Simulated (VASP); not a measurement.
Here is a VASP 6.6.1 calculation.

The input INCAR:

```
SYSTEM = TlAsPd5
PREC = Accurate
ENCUT = 520
EDIFF = 1E-6
ISMEAR = 1
SIGMA = 0.15
LREAL = .False.
LASPH = .True.
NELM = 100
ALGO = Fast
ISIF = 2
LWAVE = .False.
LCHARG = .False.
GGA = PE
NBANDS = 43
```

File KPOINTS:

```
Automatic mesh
0
Gamma
  6 6 4
  0 0 0
```

File POSCAR:

```
TlAsPd5
1.0
    4.0395710000      0.0000000000      0.0000000000
    0.0000000000      4.0395710000      0.0000000000
    0.0000000000      0.0000000000      7.1055040000
Tl As Pd
1 1 5
Direct
    0.5000000000      0.5000000000      0.0000000000
    0.0000000000      0.0000000000      0.5000000000
    0.0000000000      0.0000000000      0.0000000000
    0.0000000000      0.5000000000      0.2927630000
    0.5000000000      0.0000000000      0.2927630000
    0.0000000000      0.5000000000      0.7072370000
    0.5000000000      0.0000000000      0.7072370000
```

Potentials or basis: VASP PAW PBE potentials, release 64 (Tl_d, As, Pd).

The run is started by

```console
$ cat potpaw_PBE.64/Tl_d/POTCAR potpaw_PBE.64/As/POTCAR potpaw_PBE.64/Pd/POTCAR > POTCAR
$ mpirun -np 1 vasp_std > vasp.out
```

**Question.** Estimate the largest force.

**Answer.** 0.013 eV/Å.

**Question.** Predict the band gap on the k mesh.

**Answer.** None (metal or under the smearing width).

Stress tensor (GPa, compression positive):
```
3.47 0.00 0.00
0.00 3.47 0.00
0.00 0.00 3.37
```

Spin-orbit coupling is left out, which matters for the levels of Tl.

The PBE single point behind this (7 atoms in its input) took 77 s on one MPI rank of Intel Xeon 6975P-C (Granite Rapids). The host was shared, so the time is rough.
